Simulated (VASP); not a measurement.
# A single sheet of MgBr2: what the settings do to the work function, part 2 of 4

Wanted: the error that each setting leaves in the work function or ionisation potential of a single sheet of MgBr2.

VASP 6.6.1, plane waves and PAW; the level of theory is named at each step.

So far, highest filled level below the vacuum (eV): step 2 (the base run) 7.28; step 3 (another mesh, mesh points along a 3, k-mesh 3×3×1) 7.25.

## 4. Another mesh, mesh points along a 6, k-mesh 6×6×1

Level of this step: PBEsol; plane waves and PAW (Br, Mg) (VASP).

INCAR reads:

```
SYSTEM = MgBr2
PREC = Normal
ENCUT = 350
EDIFF = 1E-06
NELM = 120
ISMEAR = 0
SIGMA = 0.05
LREAL = .FALSE.
ALGO = Normal
GGA = PS
NBANDS = 14
LORBIT = 11
LWAVE = .FALSE.
LCHARG = .FALSE.
KPAR = 4
IDIPOL = 3
LDIPOL = .TRUE.
DIPOL = 0.5 0.5 0.5
LVHAR = .TRUE.
LVACPOTAV = .TRUE.
```

POSCAR reads:

```
MgBr2
1.0
    3.8100000000      0.0000000000      0.0000000000
   -1.9050000000      3.2995567880      0.0000000000
    0.0000000000      0.0000000000     18.1300000000
Br Mg
2 1
Direct
    0.3333333330      0.6666666670      0.5863210150
    0.6666666670      0.3333333330      0.4136789850
    0.0000000000      0.0000000000      0.5000000000
```

KPOINTS reads:

```
Automatic mesh
0
Gamma
6 6 1
0 0 0
```

PAW data sets: Br and Mg (PBE family, release 64).

Launch:

```sh
$ mpirun -np 4 vasp_std
```

Output:

```text
[banner, memory and clock lines left out]
running    4 mpi-ranks, on    1 nodes
[...]
[... a notice as in an earlier step ...]

 LDA part: xc-table for (Slater+PW92), standard interpolation
 POSCAR, INCAR and KPOINTS ok, starting setup
[...]
entering main loop
       N       E                     dE             d eps       ncg     rms          rms(c)
DAV:   1     0.106924608836E+03    0.10692E+03   -0.41624E+03   196   0.603E+02
DAV:   2     0.423510379669E+01   -0.10269E+03   -0.96636E+02   354   0.130E+02
DAV:   3    -0.983744016488E+01   -0.14073E+02   -0.13995E+02   250   0.601E+01
DAV:   4    -0.101425786972E+02   -0.30514E+00   -0.30481E+00   268   0.106E+01
[...]
DAV:  17    -0.991572721420E+01   -0.78460E-05   -0.15553E-07   188   0.161E-03    0.756E-04
DAV:  18    -0.991572837763E+01   -0.11634E-05   -0.32769E-08   200   0.760E-04    0.217E-04
DAV:  19    -0.991572900940E+01   -0.63177E-06   -0.18079E-08   194   0.480E-04
 [... a notice as in an earlier step ...]

   1 F= -.99157290E+01 E0= -.99157290E+01  d E =-.366002E-16
```

Wall time 10 s (4 MPI ranks of AMD EPYC 7R43, shared host); peak memory 0.54 GiB; 37 s of CPU time.

OUTCAR, selected parts (step 4):

```text
  Total       -0.4301013     -0.4301013     -1.0900172      0.0000000      0.0000000      0.0000000
  in kB       -3.0234511     -3.0234511     -7.6624125      0.0000000      0.0000000      0.0000000
  external PRESSURE =      -4.5697716 kB  Pullay stress =       0.0000000 kB

 POSITION                                       TOTAL-FORCE (eV/Angst)
 -----------------------------------------------------------------------------------
     -0.00000      2.19970     10.63000        -0.000000      0.000000     -0.342350
      1.90500      1.09985      7.50000        -0.000000     -0.000000      0.342350
      0.00000      0.00000      9.06500         0.000000      0.000000      0.000000
 -----------------------------------------------------------------------------------
    total drift:                               -0.000000      0.000000     -0.000000

  FREE ENERGIE OF THE ION-ELECTRON SYSTEM (eV)
  ---------------------------------------------------
  free  energy   TOTEN  =        -9.9157290094 eV

  energy  without entropy=       -9.9157290094  energy(sigma->0) =       -9.91572901

[... 1 part as in an earlier step ...]

[... 2 further parts left out ...]
[key lines of the parts left out:]
E-fermi :  -4.4223
```

Against the base run its depth below the vacuum changes by -0.00 eV and the energy by +0.2 meV an atom.

## 5. Another mesh, mesh points along a 12, k-mesh 12×12×1

INCAR is that of step 4.

POSCAR is that of step 4.

KPOINTS reads:

```
Automatic mesh
0
Gamma
12 12 1
0 0 0
```

Launch:

```sh
$ mpirun -np 4 vasp_std
```

Output:

```text
[... set-up lines as in an earlier step ...]
 entering main loop
       N       E                     dE             d eps       ncg     rms          rms(c)
DAV:   1     0.109049452915E+03    0.10905E+03   -0.41903E+03   532   0.602E+02
DAV:   2     0.493314168397E+01   -0.10412E+03   -0.94754E+02   868   0.133E+02
DAV:   3    -0.979634201821E+01   -0.14729E+02   -0.14611E+02   700   0.618E+01
DAV:   4    -0.101425337760E+02   -0.34619E+00   -0.34586E+00   700   0.114E+01
[...]
DAV:  16    -0.991630428865E+01   -0.27678E-05   -0.53356E-08   578   0.128E-03    0.742E-04
DAV:  17    -0.991631262658E+01   -0.83379E-05   -0.17502E-07   494   0.174E-03    0.596E-04
DAV:  18    -0.991631346080E+01   -0.83422E-06   -0.25557E-08   566   0.683E-04
 [... a notice as in an earlier step ...]

   1 F= -.99163135E+01 E0= -.99163135E+01  d E =-.178067E-10
```

It took 15 s on 4 MPI ranks; peak memory 0.56 GiB.

From OUTCAR (step 5):

```text
  Total       -0.4345864     -0.4345864     -1.0889798      0.0000000      0.0000000      0.0000000
  in kB       -3.0549796     -3.0549796     -7.6551202      0.0000000      0.0000000      0.0000000
  external PRESSURE =      -4.5883598 kB  Pullay stress =       0.0000000 kB

 POSITION                                       TOTAL-FORCE (eV/Angst)
 -----------------------------------------------------------------------------------
     -0.00000      2.19970     10.63000         0.000000     -0.000000     -0.342029
      1.90500      1.09985      7.50000        -0.000000      0.000000      0.342029
      0.00000      0.00000      9.06500         0.000000      0.000000     -0.000000
 -----------------------------------------------------------------------------------
    total drift:                               -0.000000      0.000000     -0.000000

  FREE ENERGIE OF THE ION-ELECTRON SYSTEM (eV)
  ---------------------------------------------------
  free  energy   TOTEN  =        -9.9163134608 eV

  energy  without entropy=       -9.9163134608  energy(sigma->0) =       -9.91631346

[... 1 part as in an earlier step ...]

[... 2 further parts left out ...]
[key lines of the parts left out:]
E-fermi :  -4.4971
```

Against the base run its depth below the vacuum changes by +0.00 eV and the energy by -0.0 meV an atom.

## 6. The series together

Times are for 4 MPI ranks of AMD EPYC 7R43, shared host. The runs compared:

| no. | mesh points along a | highest filled level below the vacuum (eV) | energy at zero smearing (eV) | time | memory (GiB) |
| --- | --- | --- | --- | --- | --- |
| 1 | 3 | 7.248 | -9.812 | 5 s | 0.34 |
| 2 | 6 | 7.283 | -9.916 | 10 s | 0.54 |
| 3 | 12 | 7.284 | -9.916 | 15 s | 0.56 |

## 7. Another vacuum, vacuum width 5

Too little vacuum lets the faces of neighbouring images overlap, and too much only costs plane waves.

INCAR is that of step 5.

POSCAR reads:

```
MgBr2
1.0
    3.8100000000      0.0000000000      0.0000000000
   -1.9050000000      3.2995567880      0.0000000000
    0.0000000000      0.0000000000      8.1300000039
Br Mg
2 1
Direct
    0.3333333330      0.6666666670      0.6924969251
    0.6666666670      0.3333333330      0.3075030749
    0.0000000000      0.0000000000      0.5000000000
```

KPOINTS reads:

```
Automatic mesh
0
Gamma
9 9 1
0 0 0
```

Launch:

```sh
$ mpirun -np 4 vasp_std
```

Output:

```text
[... set-up lines as in an earlier step ...]
 entering main loop
       N       E                     dE             d eps       ncg     rms          rms(c)
DAV:   1     0.781005386873E+02    0.78101E+02   -0.49336E+03   336   0.667E+02
DAV:   2    -0.361949505680E+01   -0.81720E+02   -0.76403E+02   516   0.144E+02
DAV:   3    -0.100721595506E+02   -0.64527E+01   -0.64160E+01   420   0.457E+01
DAV:   4    -0.101437420409E+02   -0.71582E-01   -0.71558E-01   414   0.593E+00
DAV:   5    -0.101446098034E+02   -0.86776E-03   -0.86771E-03   450   0.655E-01    0.393E+00
DAV:   6    -0.994810247651E+01    0.19651E+00   -0.21917E-01   342   0.251E+00    0.239E+00
DAV:   7    -0.991443548089E+01    0.33667E-01   -0.12090E-01   396   0.185E+00    0.788E-01
DAV:   8    -0.991271070759E+01    0.17248E-02   -0.74168E-03   408   0.539E-01    0.566E-02
DAV:   9    -0.991270193983E+01    0.87678E-05   -0.43231E-04   450   0.154E-01    0.559E-02
DAV:  10    -0.991270849517E+01   -0.65553E-05   -0.30394E-05   408   0.354E-02    0.291E-02
DAV:  11    -0.991271494348E+01   -0.64483E-05   -0.74050E-06   384   0.191E-02    0.555E-03
DAV:  12    -0.991271574444E+01   -0.80096E-06   -0.20407E-06   410   0.956E-03
 -----------------------------------------------------------------------------
|                                                                             |
|           W    W    AA    RRRRR   N    N  II  N    N   GGGG   !!!           |
|           W    W   A  A   R    R  NN   N  II  NN   N  G    G  !!!           |
|           W    W  A    A  R    R  N N  N  II  N N  N  G       !!!           |
|           W WW W  AAAAAA  RRRRR   N  N N  II  N  N N  G  GGG   !            |
|           WW  WW  A    A  R   R   N   NN  II  N   NN  G    G                |
|           W    W  A    A  R    R  N    N  II  N    N   GGGG   !!!           |
|                                                                             |
|     The minimum charge density times volume of the cell along the axis      |
|     of the dipole correction is larger 1E-1, which could mean that your     |
|     workfunction is not accurate as there is no field free region in        |
|     your cell. Please consider either increasing the size of your cell      |
|     along the dipole correction (vacuum dimension) or perhaps               |
|     increasing the precision of your calculation.                           |
|                                                                             |
 -----------------------------------------------------------------------------

 [... a notice as in an earlier step ...]

   1 F= -.99127157E+01 E0= -.99127157E+01  d E =-.100365E-13
 -----------------------------------------------------------------------------
|                                                                             |
|           W    W    AA    RRRRR   N    N  II  N    N   GGGG   !!!           |
|           W    W   A  A   R    R  NN   N  II  NN   N  G    G  !!!           |
|           W    W  A    A  R    R  N N  N  II  N N  N  G       !!!           |
|           W WW W  AAAAAA  RRRRR   N  N N  II  N  N N  G  GGG   !            |
|           WW  WW  A    A  R   R   N   NN  II  N   NN  G    G                |
|           W    W  A    A  R    R  N    N  II  N    N   GGGG   !!!           |
|                                                                             |
|     The minimum charge density times volume of the cell along the axis      |
|     of the dipole correction is larger 1E-1, which could mean that your     |
|     workfunction is not accurate as there is no field free region in        |
|     your cell. Please consider either increasing the size of your cell      |
|     along the dipole correction (vacuum dimension) or perhaps               |
|     increasing the precision of your calculation.                           |
|                                                                             |
 -----------------------------------------------------------------------------

 [... a notice as in an earlier step ...]
```

Run time: 4.8 s. Hardware: 4 MPI ranks; peak memory 0.39 GiB.

Parts of OUTCAR (step 7):

```text
   ENCUT  =  350.0 eV  25.72 Ry    5.07 a.u.   5.81  5.81 12.40*2*pi/ulx,y,z

   NELECT =      16.0000    total number of electrons

 E-fermi :  -1.2756

 k-point     1 :       0.0000    0.0000    0.0000
  band No.  band energies     occupation
    ...
      4      -2.1268      2.00000
      5      -1.8028      2.00000
      6      -1.8027      2.00000
      7      -1.5254      2.00000
      8      -1.5254      2.00000
      9       2.8711      0.00000
     10       4.4331      0.00000
     11       6.3677      0.00000
     12       7.4313      0.00000
     13       7.4313      0.00000
    ...

  Total       -0.4041809     -0.4041809     -1.1163773      0.0000000      0.0000000     -0.0000000
  in kB       -6.3360008     -6.3360008    -17.5005001      0.0000000      0.0000000     -0.0000000
  external PRESSURE =     -10.0575006 kB  Pullay stress =       0.0000000 kB

 POSITION                                       TOTAL-FORCE (eV/Angst)
 -----------------------------------------------------------------------------------
     -0.00000      2.19970      5.63000         0.000000      0.000000     -0.347049
      1.90500      1.09985      2.50000        -0.000000     -0.000000      0.347049
      0.00000      0.00000      4.06500         0.000000      0.000000      0.000000
 -----------------------------------------------------------------------------------
    total drift:                               -0.000000      0.000000     -0.000000

  FREE ENERGIE OF THE ION-ELECTRON SYSTEM (eV)
  ---------------------------------------------------
  free  energy   TOTEN  =        -9.9127157444 eV

  energy  without entropy=       -9.9127157444  energy(sigma->0) =       -9.91271574

[... 4 parts as in an earlier step ...]

[... 13 further parts left out ...]
```

This step gave:

* electronic cycles: 12
* free energy (TOTEN): -9.913 eV
* Fermi energy: -1.276 eV
* gap on the k-mesh: 4.397 eV
* least direct gap on the k-mesh: 4.397 eV

Force by atom:

| atom | x (eV/Å) | y (eV/Å) | z (eV/Å) | size |
| --- | --- | --- | --- | --- |
| Br1 | 0.000 | 0.000 | -0.347 | 0.347 |
| Br2 | 0.000 | 0.000 | 0.347 | 0.347 |
| Mg3 | 0.000 | 0.000 | 0.000 | 0.000 |

The program found no flat vacuum in this gap and printed no vacuum level, so no level below the vacuum can be given.

## 8. Another vacuum, vacuum width 8

INCAR is that of step 7.

POSCAR reads:

```
MgBr2
1.0
    3.8100000000      0.0000000000      0.0000000000
   -1.9050000000      3.2995567880      0.0000000000
    0.0000000000      0.0000000000     11.1300000039
Br Mg
2 1
Direct
    0.3333333330      0.6666666670      0.6406109615
    0.6666666670      0.3333333330      0.3593890385
    0.0000000000      0.0000000000      0.5000000000
```

KPOINTS is that of step 7.

Launch:

```sh
$ mpirun -np 4 vasp_std
```

Output:

```text
[... set-up lines as in an earlier step ...]
 entering main loop
       N       E                     dE             d eps       ncg     rms          rms(c)
DAV:   1     0.863095459642E+02    0.86310E+02   -0.45813E+03   336   0.639E+02
DAV:   2    -0.200173110316E+01   -0.88311E+02   -0.82484E+02   550   0.137E+02
DAV:   3    -0.100212355294E+02   -0.80195E+01   -0.79749E+01   426   0.501E+01
DAV:   4    -0.101457668084E+02   -0.12453E+00   -0.12449E+00   414   0.743E+00
[...]
DAV:  13    -0.991638397336E+01   -0.20341E-04   -0.10364E-05   366   0.147E-02    0.427E-03
DAV:  14    -0.991638658515E+01   -0.26118E-05   -0.68101E-07   318   0.494E-03    0.116E-03
DAV:  15    -0.991638708829E+01   -0.50314E-06   -0.14517E-07   294   0.231E-03
 [... a notice as in an earlier step ...]

   1 F= -.99163871E+01 E0= -.99163871E+01  d E =-.108760E-12
```

Elapsed: 7.2 s, on 4 MPI ranks; peak memory 0.46 GiB; 25 s of CPU time.

From OUTCAR (step 8):

```text
  Total       -0.4348608     -0.4348608     -1.0888642     -0.0000000      0.0000000     -0.0000000
  in kB       -4.9794923     -4.9794923    -12.4683380     -0.0000000      0.0000000     -0.0000000
  external PRESSURE =      -7.4757742 kB  Pullay stress =       0.0000000 kB

 POSITION                                       TOTAL-FORCE (eV/Angst)
 -----------------------------------------------------------------------------------
     -0.00000      2.19970      7.13000         0.000000      0.000000     -0.344318
      1.90500      1.09985      4.00000        -0.000000     -0.000000      0.344318
      0.00000      0.00000      5.56500        -0.000000      0.000000      0.000000
 -----------------------------------------------------------------------------------
    total drift:                                0.000000     -0.000000      0.000000

  FREE ENERGIE OF THE ION-ELECTRON SYSTEM (eV)
  ---------------------------------------------------
  free  energy   TOTEN  =        -9.9163870883 eV

  energy  without entropy=       -9.9163870883  energy(sigma->0) =       -9.91638709

[... 1 part as in an earlier step ...]

[... 2 further parts left out ...]
[key lines of the parts left out:]
E-fermi :  -2.8411
```

Against the base run its depth below the vacuum changes by -0.01 eV and the energy by -0.0 meV an atom.

## 9. Another vacuum, vacuum width 24

INCAR is that of step 8.

POSCAR reads:

```
MgBr2
1.0
    3.8100000000      0.0000000000      0.0000000000
   -1.9050000000      3.2995567880      0.0000000000
    0.0000000000      0.0000000000     27.1300000039
Br Mg
2 1
Direct
    0.3333333330      0.6666666670      0.5576852194
    0.6666666670      0.3333333330      0.4423147806
    0.0000000000      0.0000000000      0.5000000000
```

KPOINTS is that of step 8.

Launch:

```sh
$ mpirun -np 4 vasp_std
```

Output:

```text
[... set-up lines as in an earlier step ...]
 entering main loop
       N       E                     dE             d eps       ncg     rms          rms(c)
DAV:   1     0.119232790865E+03    0.11923E+03   -0.37657E+03   336   0.565E+02
DAV:   2     0.771310265214E+01   -0.11152E+03   -0.10254E+03   594   0.123E+02
DAV:   3    -0.968010943383E+01   -0.17393E+02   -0.17304E+02   426   0.645E+01
DAV:   4    -0.101401209963E+02   -0.46001E+00   -0.45931E+00   444   0.126E+01
[...]
DAV:  18    -0.991612360907E+01   -0.24419E-05   -0.33128E-08   330   0.122E-03    0.866E-04
DAV:  19    -0.991612492210E+01   -0.13130E-05   -0.17926E-08   348   0.725E-04    0.247E-04
DAV:  20    -0.991612541695E+01   -0.49485E-06   -0.82530E-09   336   0.416E-04
 [... a notice as in an earlier step ...]

   1 F= -.99161254E+01 E0= -.99161254E+01  d E =-.608222E-15
```

The job ended after 18 s (4 MPI ranks; peak memory 0.72 GiB; 68 s of CPU time).

Parts of OUTCAR (step 9):

```text
  Total       -0.4344812     -0.4344812     -1.0884883     -0.0000000      0.0000000      0.0000000
  in kB       -2.0410387     -2.0410387     -5.1133318     -0.0000000      0.0000000      0.0000000
  external PRESSURE =      -3.0651364 kB  Pullay stress =       0.0000000 kB

 POSITION                                       TOTAL-FORCE (eV/Angst)
 -----------------------------------------------------------------------------------
     -0.00000      2.19970     15.13000         0.000000     -0.000000     -0.342221
      1.90500      1.09985     12.00000        -0.000000      0.000000      0.342221
      0.00000      0.00000     13.56500         0.000000      0.000000      0.000000
 -----------------------------------------------------------------------------------
    total drift:                                0.000000      0.000000     -0.000000

  FREE ENERGIE OF THE ION-ELECTRON SYSTEM (eV)
  ---------------------------------------------------
  free  energy   TOTEN  =        -9.9161254170 eV

  energy  without entropy=       -9.9161254170  energy(sigma->0) =       -9.91612542

[... 1 part as in an earlier step ...]

[... 2 further parts left out ...]
[key lines of the parts left out:]
E-fermi :  -5.2957
```

Against the base run its depth below the vacuum changes by +0.00 eV and the energy by +0.1 meV an atom.

## 10. The series together

Times are for 4 MPI ranks of AMD EPYC 7R43, shared host. Results by setting:

| no. | vacuum width | electronic cycles | free energy (TOTEN) (eV) | pressure (GPa) | VBM (eV) | CBM (eV) | time | memory (GiB) |
| --- | --- | --- | --- | --- | --- | --- | --- | --- |
| 1 | 5 | 12 | -9.913 | -1.006 | -1.525 | 2.871 | 4.8 s | 0.39 |
| 2 | 8 | 15 | -9.916 | -0.7476 | -3.079 | 1.516 | 7.2 s | 0.46 |
| 3 | 24 | 20 | -9.916 | -0.3065 | -5.559 | -0.927 | 18 s | 0.72 |

[end of part 2 of 4]

[Lines on the potential files, build, host, timing and source positions are cut from VASP's logs without a mark.]

[Logs are printed without paths, hosts, clocks, repeated set-up lines and the standing remarks that a program may print on its own settings, such as how far it seeks lower states.]

[Hosts, paths, dates, database ids (printed as entryN), source tags and the programs' standing remarks are cut or masked in the printed files.]

[Runs that stopped without an error message from VASP are left out.]

[In band tables of VASP the shares of atoms and orbitals are scaled to a sum of 1 inside the atoms' spheres.]
